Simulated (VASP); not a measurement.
Write the native input for VASP 6.6.1 that does the following.

* Task: single point
* Functional: PBE
* Dispersion: D3(BJ)
* Potentials or basis: VASP PAW PBE potentials, release 64 (Cu, Ni, Au)
* Cutoff: 520 eV
* k mesh: 6 × 6 × 2
* Occupations: gaussian, width 0.1 eV
* Spin: no spin polarisation
* Dipole correction: no
* Further INCAR settings: ALGO = Fast; EDIFF = 1e-07; NBANDS = 23

The structure of CuNiAu lies in POSCAR:

```
CuNiAu
1.0
    2.7458229106      0.0000000000      0.0000000000
   -1.3729114553      2.3779523948      0.0000000000
    0.0000000000      0.0000000000      6.3409791168
Cu Ni Au
1 1 1
Direct
    0.0000000000      0.0000000000      0.3509230000
    0.6666666667      0.3333333333      0.6512210000
    0.3333333333      0.6666666667      0.9978560000
```

The cell comes from a database or a generator and needn't be the stable form of this composition.

The input as run:

INCAR

```
SYSTEM = CuNiAu
ALGO = Fast
EDIFF = 1E-7
ENCUT = 520
GGA = PE
ISIF = 2
ISMEAR = 0
IVDW = 12
LASPH = .TRUE.
LCHARG = .FALSE.
LREAL = .FALSE.
LWAVE = .FALSE.
NBANDS = 23
NELM = 100
PREC = Accurate
SIGMA = 0.1
```

KPOINTS

```
k-points
0
G
  6 6 2
  0 0 0
```

Potentials or basis: VASP PAW PBE potentials, release 64 (Cu, Ni, Au).

The run is started by

```bash
$ cat potpaw_PBE.64/Cu/POTCAR potpaw_PBE.64/Ni/POTCAR potpaw_PBE.64/Au/POTCAR > POTCAR
$ mpirun -np 1 vasp_std > vasp.out
```

Results of the run:

```json
{"Pressure": "-5.2 GPa", "Largest force": "0.018 eV/Å", "Band gap on the k mesh": "none (metal or under the smearing width)", "Dispersion energy per atom": "-0.547 eV"}
```

Caveat: the k mesh is coarse (spacing up to 0.50 Å⁻¹), so the values aren't converged; pairwise dispersion overbinds metals, which lowers pressure and volume.

Wall time 14 s on 1 thread of Intel(R) Xeon(R) Platinum 8488C (Sapphire Rapids), with other jobs on the host, peak memory 0.17 GiB.
